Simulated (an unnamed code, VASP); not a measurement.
# Cross-check of SiP2 between VASP and the unnamed code, part 2 of 2

One calculation is typed for both programs; each brings its own data sets. How far apart do they land? Of the first pair: The structure shown is the start of the unnamed-code relaxation below; VASP solves that cell, so the two are compared at the walk's first step.

VASP 6.6.1 and the unnamed code, in part a development build.

So far: The starting structure; the unnamed code: relaxation, PBE with D3(BJ).

**3. VASP: single point, PBE with D3(BJ), start cell, pair 1**

Level of this step: PBE with D3(BJ); plane waves and PAW (P, Si) (VASP).

The same cell, functional, mesh and smearing now go to VASP, with its own data sets.

Lines of VASP's logs that name or quote its potential files are left out.

Input file INCAR:

```
SYSTEM = SiP2
PREC = Accurate
ENCUT = 400
EDIFF = 1E-06
NELM = 120
ISMEAR = -1
SIGMA = 0.02
LREAL = .FALSE.
ALGO = Normal
GGA = PE
IVDW = 12
NBANDS = 40
LORBIT = 11
LWAVE = .FALSE.
LCHARG = .FALSE.
ISIF = 2
LDIPOL = .TRUE.
IDIPOL = 3
DIPOL = 0.5 0.5 0.5
LVHAR = .TRUE.
LASPH = .TRUE.
GGA_COMPAT = .FALSE.
EFERMI = MIDGAP
NELMDL = -8
KPAR = 2
```

Input file POSCAR:

```
SiP2
1.0
    3.4406780000      0.0000000000      0.0000000000
    0.0000000000     10.1946280000      0.0000000000
    0.0000000000      0.0000000000     38.4000000000
P Si
8 4
Direct
    0.0000000000      0.2405242251      0.4269261198
    0.5000000000      0.1255255219      0.4492033333
    0.5000000000      0.5408466106      0.4506536458
    0.0000000000      0.8284419010      0.4807070052
    0.0000000000      0.3284419010      0.5192929948
    0.5000000000      0.0408466106      0.5493463542
    0.5000000000      0.6255255219      0.5507966667
    0.0000000000      0.7405242251      0.5730738802
    0.0000000000      0.4112318762      0.4648906250
    0.5000000000      0.6944805637      0.4930368750
    0.5000000000      0.1944805637      0.5069631250
    0.0000000000      0.9112318762      0.5351093750
```

Input file KPOINTS:

```
Automatic mesh
0
Gamma
6 2 1
0 0 0
```

Potentials, in the order of the species: P and Si (PBE family, release 64).

Launch:

```bash
> mpirun -np 2 vasp_std
```

Numbers of over 12 decimals in the logs are rounded to 6 here.

Output:

```text
[banner, memory and clock lines left out]
running    2 mpi-ranks, on    1 nodes
 distrk:  each k-point on    1 cores,    2 groups
 distr:  one band on    1 cores,    1 groups

 POSCAR found type information on POSCAR P Si
 POSCAR found :  2 types and      12 ions
 LDA part: xc-table for (Slater+PW92), standard interpolation
 POSCAR, INCAR and KPOINTS ok, starting setup
 FFT: planning ... GRIDC
 FFT: planning ... GRID_SOFT
 FFT: planning ... GRID
 WAVECAR not read
 entering main loop
       N       E                     dE             d eps       ncg     rms          rms(c)
DAV:   1     0.373803485817E+03    0.37380E+03   -0.14143E+04   680   0.756E+02
DAV:   2    -0.926583981276E+01   -0.38307E+03   -0.36241E+03   952   0.167E+02
DAV:   3    -0.655603995651E+02   -0.56295E+02   -0.55925E+02   784   0.687E+01
DAV:   4    -0.676469641299E+02   -0.20866E+01   -0.20763E+01   912   0.169E+01
DAV:   5    -0.677043755335E+02   -0.57411E-01   -0.57338E-01   960   0.255E+00
DAV:   6    -0.677061089881E+02   -0.17335E-02   -0.17325E-02   920   0.424E-01
DAV:   7    -0.677062026906E+02   -0.93703E-04   -0.93689E-04   984   0.814E-02
DAV:   8    -0.677062060185E+02   -0.33279E-05   -0.33274E-05   832   0.139E-02    0.157E+01
DAV:   9    -0.667177845017E+02    0.98842E+00   -0.10340E+00   784   0.368E+00    0.919E+00
DAV:  10    -0.664326775771E+02    0.28511E+00   -0.15382E+00   824   0.422E+00    0.143E+00
DAV:  11    -0.664243502895E+02    0.83273E-02   -0.16900E-01   776   0.171E+00    0.112E+00
DAV:  12    -0.664237958998E+02    0.55439E-03   -0.12348E-02   896   0.422E-01    0.697E-01
DAV:  13    -0.664203505511E+02    0.34453E-02   -0.87077E-03   784   0.334E-01    0.139E-01
DAV:  14    -0.664203311457E+02    0.19405E-04   -0.23035E-03   864   0.171E-01    0.217E-01
[...]
DAV:  23    -0.664218188030E+02   -0.68855E-04   -0.24770E-06   648   0.518E-03    0.567E-03
DAV:  24    -0.664218619664E+02   -0.43163E-04   -0.64140E-07   592   0.269E-03    0.239E-03
DAV:  25    -0.664218853171E+02   -0.23351E-04   -0.58623E-07   584   0.181E-03    0.107E-03
DAV:  26    -0.664218924149E+02   -0.70977E-05   -0.76886E-08   528   0.855E-04    0.686E-04
DAV:  27    -0.664218987800E+02   -0.63651E-05   -0.66471E-08   480   0.656E-04    0.301E-04
DAV:  28    -0.664219014213E+02   -0.26413E-05   -0.23496E-08   456   0.369E-04    0.203E-04
DAV:  29    -0.664219036446E+02   -0.22233E-05   -0.32161E-08   456   0.353E-04    0.225E-04
DAV:  30    -0.664219040014E+02   -0.35681E-06   -0.12968E-09   440   0.180E-04
   1 F= -.69413431E+02 E0= -.69413431E+02  d E =-.457284E-17
```

OUTCAR, selected parts (step 3):

```text
ion  position               nearest neighbor table
   1  0.000  0.241  0.427-   2 2.25   2 2.25   9 2.27
   2  0.500  0.126  0.449-   1 2.25   1 2.25  11 2.33
   3  0.500  0.541  0.451-   9 2.24   9 2.24  10 2.26
   4  0.000  0.828  0.481-  10 2.25  10 2.25  12 2.25
   5  0.000  0.328  0.519-  11 2.25  11 2.25   9 2.25
   6  0.500  0.041  0.549-  12 2.24  12 2.24  11 2.26
   7  0.500  0.626  0.551-   8 2.25   8 2.25  10 2.33
   8  0.000  0.741  0.573-   7 2.25   7 2.25  12 2.27
   9  0.000  0.411  0.465-   3 2.24   3 2.24   5 2.25   1 2.27
  10  0.500  0.694  0.493-   4 2.25   4 2.25   3 2.26   7 2.33
  11  0.500  0.194  0.507-   5 2.25   5 2.25   6 2.26   2 2.33
  12  0.000  0.911  0.535-   6 2.24   6 2.24   4 2.25   8 2.27

  LATTYP: Found a simple orthorhombic cell.
 ALAT       =     3.4406780000
 B/A-ratio  =     2.9629706703
 C/A-ratio  =    11.1605910230

 Subroutine GETGRP returns: Found  4 space group operations
 (whereof  2 operations were pure point group operations)

The static configuration has the point symmetry C_1h.
 The point group associated with its full space group is C_2v.

 Found      8 irreducible k-points:

   k-points           NKPTS =      8   k-points in BZ     NKDIM =      8   number of bands    NBANDS=     40

   dimension x,y,z NGX =    24 NGY =   70 NGZ =  250
   dimension x,y,z NGXF=    48 NGYF=  140 NGZF=  500

   ENCUT  =  400.0 eV  29.40 Ry    5.42 a.u.   5.61 16.62 62.62*2*pi/ulx,y,z

   NELECT =      56.0000    total number of electrons

 k-points in reciprocal lattice and weights: Automatic mesh
   0.00000000  0.00000000  0.00000000       0.083
   0.16666667  0.00000000  0.00000000       0.167
   0.33333333  0.00000000  0.00000000       0.167
   0.50000000  0.00000000  0.00000000       0.083
   0.00000000  0.50000000  0.00000000       0.083
   0.16666667  0.50000000  0.00000000       0.167
   0.33333333  0.50000000  0.00000000       0.167
   0.50000000  0.50000000  0.00000000       0.083

 dipolmoment           0.000000      0.000000      0.000000 electrons x Angstroem

 average (electrostatic) potential at core
       1 -92.0193       2 -92.0317       3 -91.5536       4 -91.5161       5 -91.5161
       6 -91.5536       7 -92.0317       8 -92.0193       9 -92.9733      10 -93.0425
      11 -93.0425      12 -92.9733

 E-fermi :  -3.0682

 k-point     1 :       0.0000    0.0000    0.0000
  band No.  band energies     occupation
    ...
     24      -4.6900      2.00000
     25      -4.6401      2.00000
     26      -4.4388      2.00000
     27      -4.3548      2.00000
     28      -3.8661      2.00000
     29      -2.2642      0.00000
     30      -2.2599      0.00000
     31      -1.2985      0.00000
     32      -0.9474      0.00000
     33      -0.5696      0.00000
    ...

 k-point     2 :       0.1667    0.0000    0.0000
  band No.  band energies     occupation
    ...
     24      -4.9265      2.00000
     25      -4.6354      2.00000
     26      -4.5784      2.00000
     27      -4.3744      2.00000
     28      -4.0610      2.00000
     29      -1.2940      0.00000
     30      -1.0004      0.00000
     31      -0.5892      0.00000
     32      -0.4389      0.00000
     33      -0.3553      0.00000
    ...

 k-point     3 :       0.3333    0.0000    0.0000
  band No.  band energies     occupation
    ...
     24      -5.1643      2.00000
     25      -4.9762      2.00000
     26      -4.7072      2.00000
     27      -4.5096      2.00000
     28      -4.4995      2.00000
     29      -2.0571      0.00000
     30      -1.5838      0.00000
     31      -1.3845      0.00000
     32      -0.7733      0.00000
     33      -0.5991      0.00000
    ...

 Edisp (eV)   -2.99153

  Total      -0.73045    -0.75469     0.65624     0.00000     0.00000     0.00000
  in kB      -0.86887    -0.89770     0.78060     0.00000     0.00000     0.00000
  external pressure =       -0.33 kB  Pullay stress =        0.00 kB

  energy-cutoff  :      400.00
  volume of cell :     1346.93
      direct lattice vectors                 reciprocal lattice vectors
     3.440678000  0.000000000  0.000000000     0.290640391  0.000000000  0.000000000
     0.000000000 10.194628000  0.000000000     0.000000000  0.098090877  0.000000000
     0.000000000  0.000000000 38.400000000     0.000000000  0.000000000  0.026041667

 POSITION                                       TOTAL-FORCE (eV/Angst)
 -----------------------------------------------------------------------------------
      0.00000      2.45205     16.39396         0.000000      0.110610     -0.122700
      1.72034      1.27969     17.24941         0.000000     -0.182611      0.137731
      1.72034      5.51373     17.30510         0.000000      0.055628     -0.189223
      0.00000      8.44566     18.45915         0.000000      0.172565     -0.210166
      0.00000      3.34834     19.94085         0.000000      0.172565      0.210166
      1.72034      0.41642     21.09490         0.000000      0.055628      0.189223
      1.72034      6.37700     21.15059         0.000000     -0.182611     -0.137731
      0.00000      7.54937     22.00604         0.000000      0.110610      0.122700
      0.00000      4.19236     17.85180         0.000000     -0.085740      0.148720
      1.72034      7.07997     18.93262         0.000000     -0.070452      0.174564
      1.72034      1.98266     19.46738         0.000000     -0.070452     -0.174564
      0.00000      9.28967     20.54820         0.000000     -0.085740     -0.148720
 -----------------------------------------------------------------------------------
    total drift:                               -0.000000     -0.000436      0.000002

  FREE ENERGIE OF THE ION-ELECTRON SYSTEM (eV)
  ---------------------------------------------------
  free  energy   TOTEN  =       -69.4134309928 eV

  energy  without entropy=      -69.4134309928  energy(sigma->0) =      -69.41343099

 vacuum level on the upper side and lower side of the slab         1.911         1.911

 total charge
# of ion       s       p       d       tot
------------------------------------------
    1        1.074   1.396   0.000   2.470
    2        1.076   1.387   0.000   2.463
    3        1.057   1.497   0.000   2.555
    4        1.069   1.477   0.000   2.546
    5        1.069   1.477   0.000   2.546
    6        1.057   1.497   0.000   2.555
    7        1.076   1.387   0.000   2.463
    8        1.074   1.396   0.000   2.470
    9        0.746   0.902   0.000   1.649
   10        0.748   0.888   0.000   1.637
   11        0.748   0.888   0.000   1.637
   12        0.746   0.902   0.000   1.649
--------------------------------------------------
tot         11.543  15.095   0.000  26.639

[... 3 further parts left out ...]
```

The gap is read on the k-mesh alone, so it is an upper bound where the band edges lie off the mesh.

**4. Side by side**

Known differences besides the potentials themselves: the unnamed code cuts the interaction across the vacuum, VASP repeats the sheet with a dipole correction (LDIPOL); the cutoff is 420 eV in the unnamed code and 400 eV in VASP. Total energies have different zeros and are not compared.

Forces on 8 of the 12 atoms, those with the largest forces and the largest differences (eV/Å; atoms numbered as in POSCAR):

| atom | unnamed code x, y, z | VASP x, y, z |
| --- | --- | --- |
| P1 | 0.000, 0.136, -0.164 | 0.000, 0.111, -0.123 |
| P2 | 0.000, -0.221, 0.153 | 0.000, -0.183, 0.138 |
| P3 | 0.000, 0.063, -0.208 | 0.000, 0.056, -0.189 |
| P4 | 0.000, 0.187, -0.237 | 0.000, 0.173, -0.210 |
| P5 | 0.000, 0.187, 0.237 | 0.000, 0.173, 0.210 |
| P6 | 0.000, 0.063, 0.208 | 0.000, 0.056, 0.189 |
| P7 | 0.000, -0.221, -0.153 | 0.000, -0.183, -0.138 |
| P8 | 0.000, 0.136, 0.164 | 0.000, 0.111, 0.123 |

The forces differ by 17 meV/Å r.m.s., which is 14.5 % of the r.m.s. force of 0.120 eV/Å (both taken over all components). Where the cell holds vacuum, a pressure given here is an average over it and none of the material.

**5. The unnamed code: relaxation, PBE with D3(BJ)**

This run makes the geometry at which the two programs are then compared.

The structure compared here is the end of the unnamed-code relaxation.

This is the run of step 2 again, met here at its other cell.

**6. VASP: single point, PBE with D3(BJ), relaxed cell, pair 2**

The same cell, functional, mesh and smearing now go to VASP, with its own data sets.

INCAR is that of step 3.

Input file POSCAR:

```
SiP2
1.0
    3.4342545050      0.0000000000      0.0000000000
    0.0000000000      9.7572374683      0.0000000000
    0.0000000000      0.0000000000     38.4000000000
P Si
8 4
Direct
    0.0000000000      0.2287396361      0.4274977096
    0.5000000000      0.1114089897      0.4516586864
    0.5000000000      0.5473327288      0.4470349696
    0.0000000000      0.8419171095      0.4808906881
    0.0000000000      0.3419171095      0.5191093119
    0.5000000000      0.0473327288      0.5529650304
    0.5000000000      0.6114089897      0.5483413136
    0.0000000000      0.7287396361      0.5725022904
    0.0000000000      0.4134152773      0.4633190565
    0.5000000000      0.6982368786      0.4918352501
    0.5000000000      0.1982368786      0.5081647499
    0.0000000000      0.9134152773      0.5366809435
```

KPOINTS is that of step 3.

Launch:

```bash
> mpirun -np 2 vasp_std
```

Output:

```text
[... set-up lines as in an earlier step ...]
 entering main loop
       N       E                     dE             d eps       ncg     rms          rms(c)
DAV:   1     0.366975336344E+03    0.36698E+03   -0.14380E+04   696   0.764E+02
DAV:   2    -0.121802781167E+02   -0.37916E+03   -0.35976E+03  1000   0.164E+02
DAV:   3    -0.656951981857E+02   -0.53515E+02   -0.53152E+02   792   0.672E+01
DAV:   4    -0.675714070150E+02   -0.18762E+01   -0.18648E+01   888   0.157E+01
[...]
DAV:  29    -0.663724904399E+02   -0.23149E-05   -0.21748E-08   480   0.420E-04    0.209E-04
DAV:  30    -0.663724924596E+02   -0.20197E-05   -0.22750E-08   480   0.318E-04    0.196E-04
DAV:  31    -0.663724930645E+02   -0.60487E-06   -0.27598E-09   472   0.174E-04
   1 F= -.69486118E+02 E0= -.69486118E+02  d E =-.154465E-14
```

From OUTCAR (step 6):

```text
 Edisp (eV)   -3.11362

  Total      -0.31878    -0.27703    -0.36220     0.00000     0.00000     0.00000
  in kB      -0.39693    -0.34494    -0.45099     0.00000     0.00000     0.00000
  external pressure =       -0.40 kB  Pullay stress =        0.00 kB

 POSITION                                       TOTAL-FORCE (eV/Angst)
 -----------------------------------------------------------------------------------
      0.00000      2.23187     16.41591         0.000000     -0.024468      0.045095
      1.71713      1.08704     17.34369         0.000000      0.039438     -0.016599
      1.71713      5.34046     17.16614         0.000000     -0.007704      0.024392
      0.00000      8.21479     18.46620         0.000000     -0.017615      0.029785
      0.00000      3.33617     19.93380         0.000000     -0.017615     -0.029785
      1.71713      0.46184     21.23386         0.000000     -0.007704     -0.024392
      1.71713      5.96566     21.05631         0.000000      0.039438      0.016599
      0.00000      7.11049     21.98409         0.000000     -0.024468     -0.045095
      0.00000      4.03379     17.79145         0.000000      0.005458      0.000461
      1.71713      6.81286     18.88647         0.000000      0.004891     -0.003555
      1.71713      1.93424     19.51353         0.000000      0.004891      0.003555
      0.00000      8.91241     20.60855         0.000000      0.005458     -0.000461
 -----------------------------------------------------------------------------------
    total drift:                               -0.000000     -0.000006     -0.000001

  FREE ENERGIE OF THE ION-ELECTRON SYSTEM (eV)
  ---------------------------------------------------
  free  energy   TOTEN  =       -69.4861175851 eV

  energy  without entropy=      -69.4861175851  energy(sigma->0) =      -69.48611759

[... 1 part as in an earlier step ...]

[... 2 further parts left out ...]
[key lines of the parts left out:]
E-fermi :  -2.7648
```

**7. Differences**

Compared:

| quantity | unnamed code | VASP | difference |
| --- | --- | --- | --- |
| gap on the k mesh (eV) | 1.300 | 1.330 | -0.029 |

The largest component of a force difference here is 42 meV/Å. A gap on the mesh is an upper bound, since the band edges may lie between its points. Where the cell holds vacuum, a pressure given here is an average over it and none of the material.

**8. Summary of results**

```yaml
r_m_s_force_difference_single_point_pbe_with_d3_bj_start_cell_pair_1: 17 meV/Å
r_m_s_force_difference_single_point_pbe_with_d3_bj_relaxed_cell_pair_2: 18 meV/Å
```

The r.m.s. force difference is 18 meV/Å (single point, PBE with D3(BJ), relaxed cell, pair 2), beyond the 12 meV/Å picked in this series as the mark of a large difference. What causes the difference of the single point, PBE with D3(BJ), start cell, pair 1 pair stays open here. What causes the difference of the single point, PBE with D3(BJ), relaxed cell, pair 2 pair stays open here. Such differences can come from data sets, numerical settings and the points named under the comparisons, not from the functional's error against experiment.

[Lines on the potential files, build, host, timing and source positions are cut from VASP's logs without a mark.]

[Logs are printed without paths, hosts, clocks, repeated set-up lines and the standing remarks that a program may print on its own settings, such as how far it seeks lower states.]

[Hosts, paths, dates, database ids (printed as entryN), source tags and the programs' standing remarks are cut or masked in the printed files.]

[VASP runs that did not converge can be left out without a line of their own.]
